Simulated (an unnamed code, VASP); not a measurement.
# TiSe2: VASP beside the unnamed code, part 2 of 2

Aim: how closely do two programs agree when they are given the same cell, functional and k mesh? Of the first pair: The structure shown is the start of the unnamed-code relaxation below; VASP solves that cell, so the two are compared at the walk's first step.

VASP 6.6.1 and the unnamed code.

So far: Set-up; the unnamed code: relaxation, PBE; VASP: single point, PBE, start cell, pair 1.

### 3. VASP: single point, PBE, start cell, pair 1 (continued)

Level of this step: PBE, no spin polarisation; plane waves and PAW (Se, Ti_sv) (VASP).

Numbers of over 12 decimals in the logs are rounded to 6 here.

From OUTCAR (step 3):

```text
ion  position               nearest neighbor table
   1  0.000  0.000  0.375-   3 2.56   3 2.56   3 2.56
   2  0.667  0.667  0.270-   3 2.56   3 2.56   3 2.56
   3  0.333  0.333  0.322-   2 2.56   2 2.56   2 2.56   1 2.56   1 2.56   1 2.56

  LATTYP: Found a hexagonal cell.
 ALAT       =     3.4963236502
 C/A-ratio  =     8.6156483247

 Subroutine GETGRP returns: Found 12 space group operations
 (whereof  6 operations were pure point group operations)

The static configuration has the point symmetry C_3v.
 The point group associated with its full space group is D_3d.

 Found     12 irreducible k-points:

   k-points           NKPTS =     12   k-points in BZ     NKDIM =     12   number of bands    NBANDS=     18

   dimension x,y,z NGX =    24 NGY =   24 NGZ =  196
   dimension x,y,z NGXF=    48 NGYF=   48 NGZF=  392

   ENCUT  =  400.0 eV  29.40 Ry    5.42 a.u.   5.70  5.70 49.12*2*pi/ulx,y,z

   NELECT =      24.0000    total number of electrons

 k-points in reciprocal lattice and weights: Automatic mesh
   0.00000000  0.00000000  0.00000000       0.012
   0.11111111  0.00000000  0.00000000       0.074
   0.22222222  0.00000000  0.00000000       0.074
   0.33333333 -0.00000000  0.00000000       0.074
   0.44444444  0.00000000  0.00000000       0.074
   0.22222222  0.11111111  0.00000000       0.074
   0.33333333  0.11111111  0.00000000       0.148
   0.44444444  0.11111111  0.00000000       0.148
  -0.44444444  0.11111111  0.00000000       0.074
   0.44444444  0.22222222  0.00000000       0.074
  -0.44444444  0.22222222  0.00000000       0.148
  -0.33333333  0.33333333  0.00000000       0.025

 dipolmoment           0.000000      0.000000     -0.000006 electrons x Angstroem

 average (electrostatic) potential at core
       1 -61.1842       2 -61.1841       3 -84.9449

 E-fermi :  -3.3065

 k-point     1 :       0.0000    0.0000    0.0000
  band No.  band energies     occupation
    ...
      6     -16.0363      2.00000
      7      -7.7898      2.00000
      8      -5.2675      2.00000
      9      -5.2675      2.00000
     10      -4.7812      2.00000
     11      -2.7253      0.00002
     12      -2.7253      0.00002
     13      -2.6388      0.00000
     14      -2.6388      0.00000
     15      -2.4903      0.00000
    ...

 k-point     2 :       0.1111    0.0000    0.0000
  band No.  band energies     occupation
    ...
      8      -5.8336      2.00000
      9      -5.2376      2.00000
     10      -4.3899      2.00000
     11      -3.9317      1.99999
     12      -3.3809      1.63152
     13      -2.6630      0.00001
     14      -2.0627      0.00000
     15      -2.0382      0.00000
     16      -0.3351      0.00000
     17       0.1344      0.00000
    ...

 k-point     3 :       0.2222    0.0000    0.0000
  band No.  band energies     occupation
    ...
      8      -6.5566      2.00000
      9      -5.5834      2.00000
     10      -5.2139      2.00000
     11      -4.3034      2.00000
     12      -3.9213      1.99999
     13      -2.8899      0.00048
     14      -1.7575      0.00000
     15      -1.7570      0.00000
     16      -0.7235      0.00000
     17       0.0084      0.00000
    ...

  Total        0.4077454      0.4077452     -0.4885039      0.0000000      0.0000000      0.0000000
  in kB        2.0485478      2.0485472     -2.4542856      0.0000000      0.0000000      0.0000000
  external PRESSURE =       0.5476031 kB  Pullay stress =       0.0000000 kB

  energy-cutoff  :      400.00
  volume of cell :      318.90
      direct lattice vectors                 reciprocal lattice vectors
     3.496324000  0.000000000  0.000000000     0.286014683 -0.165130676  0.000000000
     1.748162000  3.027905000  0.000000000     0.000000000  0.330261352  0.000000000
     0.000000000  0.000000000 30.123095000     0.000000000  0.000000000  0.033197120

 POSITION                                       TOTAL-FORCE (eV/Angst)
 -----------------------------------------------------------------------------------
      0.00000      0.00000     11.28845         0.000000      0.000000     -0.125008
      3.49632      2.01860      8.12690        -0.000000     -0.000000      0.125008
      1.74816      1.00930      9.70767         0.000000      0.000000      0.000000
 -----------------------------------------------------------------------------------
    total drift:                               -0.000000     -0.000835     -0.000959

  FREE ENERGIE OF THE ION-ELECTRON SYSTEM (eV)
  ---------------------------------------------------
  free  energy   TOTEN  =       -18.1887834572 eV

  energy  without entropy=      -18.1786940690  energy(sigma->0) =      -18.18373876

 vacuum level on the upper side and lower side of the slab         2.047         2.047

 total charge
# of ion       s       p       d       tot
------------------------------------------
    1        1.474   2.352   0.033   3.859
    2        1.474   2.352   0.033   3.859
    3        2.178   6.160   1.818  10.156
--------------------------------------------------
tot          5.125  10.865   1.884  17.874

[... 3 further parts left out ...]
```

### 4. Differences

Known differences besides the potentials themselves: the unnamed code cuts the interaction across the vacuum, VASP repeats the sheet with a dipole correction (LDIPOL); the data sets hold 44 valence electrons in the unnamed code (on its default PAW (the set named soft_2) files) and 24 in VASP; the cutoff is 420 eV in the unnamed code and 400 eV in VASP. Total energies have different zeros and are not compared.

Forces (eV/Å; atoms numbered as in POSCAR):

```csv
atom,"unnamed code x, y, z","VASP x, y, z"
Se1,"0.000, 0.000, -0.148","0.000, 0.000, -0.125"
Se2,"0.000, 0.000, 0.148","0.000, 0.000, 0.125"
Ti3,"0.000, 0.000, 0.000","0.000, 0.000, 0.000"
```

The forces differ by 11 meV/Å r.m.s., which is 18.7 % of the r.m.s. force of 0.059 eV/Å (both taken over all components). Where the cell holds vacuum, a pressure given here is an average over it and none of the material.

### 5. The unnamed code: relaxation, PBE

This run makes the geometry at which the two programs are then compared.

The structure compared here is the end of the unnamed-code relaxation.

This is the run of step 2 again, met here at its other cell.

### 6. VASP: single point, PBE, relaxed cell, pair 2

The same cell, functional, mesh and smearing now go to VASP, with its own data sets.

INCAR reads:

```
SYSTEM = TiSe2
PREC = Accurate
ENCUT = 400
EDIFF = 1E-06
NELM = 120
ISMEAR = -1
SIGMA = 0.05
LREAL = .FALSE.
ALGO = Normal
GGA = PE
NBANDS = 18
LASPH = .TRUE.
LORBIT = 11
LWAVE = .FALSE.
LCHARG = .FALSE.
ISIF = 2
LDIPOL = .TRUE.
IDIPOL = 3
DIPOL = 0.5 0.5 0.322
LVHAR = .TRUE.
GGA_COMPAT = .FALSE.
NELMDL = -8
```

POSCAR reads:

```
TiSe2
1.0
    3.5402170630     -0.0000000029      0.0000000000
    1.7701085340      3.0659179100      0.0000000000
    0.0000000000      0.0000000000     30.1230952737
Se Ti
2 1
Direct
    0.0000000000      0.0000000000      0.3736407171
    0.6666666667      0.6666666667      0.2708929413
    0.3333333333      0.3333333333      0.3222668292
```

KPOINTS reads:

```
Automatic mesh
0
Gamma
9 9 1
0 0 0
```

PAW data sets: Se and Ti_sv (PBE family, release 64).

Run with:

```
mpirun -np 1 vasp_std
```

What it wrote:

```text
[... set-up lines as in an earlier step ...]
 entering main loop
       N       E                     dE             d eps       ncg     rms          rms(c)
DAV:   1     0.152218547546E+03    0.15222E+03   -0.95368E+03   536   0.818E+02
DAV:   2     0.881632696598E+00   -0.15134E+03   -0.14758E+03   590   0.223E+02
DAV:   3    -0.204084253673E+02   -0.21290E+02   -0.21190E+02   750   0.767E+01
DAV:   4    -0.213363061839E+02   -0.92788E+00   -0.92569E+00   592   0.154E+01
[...]
DAV:  25    -0.181995364198E+02   -0.21361E-05   -0.55943E-08   366   0.904E-04    0.579E-04
DAV:  26    -0.181995387494E+02   -0.23296E-05   -0.86153E-08   364   0.972E-04    0.227E-04
DAV:  27    -0.181995393761E+02   -0.62667E-06   -0.71376E-09   284   0.399E-04
   1 F= -.18199539E+02 E0= -.18196233E+02  d E =-.661209E-02
```

Hardware: 1 MPI rank of Intel Xeon Platinum 8375C at 2.90GHz (Ice Lake), shared host.

Parts of OUTCAR (step 6):

```text
  Total       -0.0187454     -0.0187454     -0.0200742      0.0000000      0.0000000     -0.0000000
  in kB       -0.0918575     -0.0918575     -0.0983691      0.0000000      0.0000000     -0.0000000
  external PRESSURE =      -0.0940280 kB  Pullay stress =       0.0000000 kB

 POSITION                                       TOTAL-FORCE (eV/Angst)
 -----------------------------------------------------------------------------------
      0.00000      0.00000     11.25521         0.000000      0.000000      0.023226
      3.54022      2.04395      8.16013        -0.000000     -0.000000     -0.023226
      1.77011      1.02197      9.70767        -0.000000      0.000000      0.000000
 -----------------------------------------------------------------------------------
    total drift:                                0.000000      0.000000     -0.000055

  FREE ENERGIE OF THE ION-ELECTRON SYSTEM (eV)
  ---------------------------------------------------
  free  energy   TOTEN  =       -18.1995393761 eV

  energy  without entropy=      -18.1929272859  energy(sigma->0) =      -18.19623333

[... 1 part as in an earlier step ...]

[... 2 further parts left out ...]
[key lines of the parts left out:]
E-fermi :  -3.3747
```

### 7. Comparison

What differs besides the data sets and the points named for the pairs above, as far as they apply: the data sets hold 44 valence electrons in the unnamed code (on its default PAW (the set named soft_2) files) and 24 in VASP. Total energies have different zeros and are not compared.

The largest component of a force difference here is 23 meV/Å. Where the cell holds vacuum, a pressure given here is an average over it and none of the material.

### 8. What came out

```json
{"r.m.s. force difference (single point, PBE, start cell, pair 1)": "11 meV/Å", "r.m.s. force difference (single point, PBE, relaxed cell, pair 2)": "11 meV/Å"}
```

The r.m.s. force difference is 11 meV/Å (single point, PBE, start cell, pair 1), within the 12 meV/Å picked in this series as the mark of a large difference. The data sets hold unlike numbers of valence electrons (44 in the unnamed code and 24 in VASP), so part of the differences may come from the potentials. Such differences can come from data sets, numerical settings and the points named under the comparisons, not from the functional's error against experiment.

[Lines on the potential files, build, host, timing and source positions are cut from VASP's logs without a mark.]

[Logs are printed without paths, hosts, clocks, repeated set-up lines and the standing remarks that a program may print on its own settings, such as how far it seeks lower states.]

[Hosts, paths, dates, database ids (printed as entryN), source tags and the programs' standing remarks are cut or masked in the printed files.]

[VASP runs that did not converge can be left out without a line of their own.]
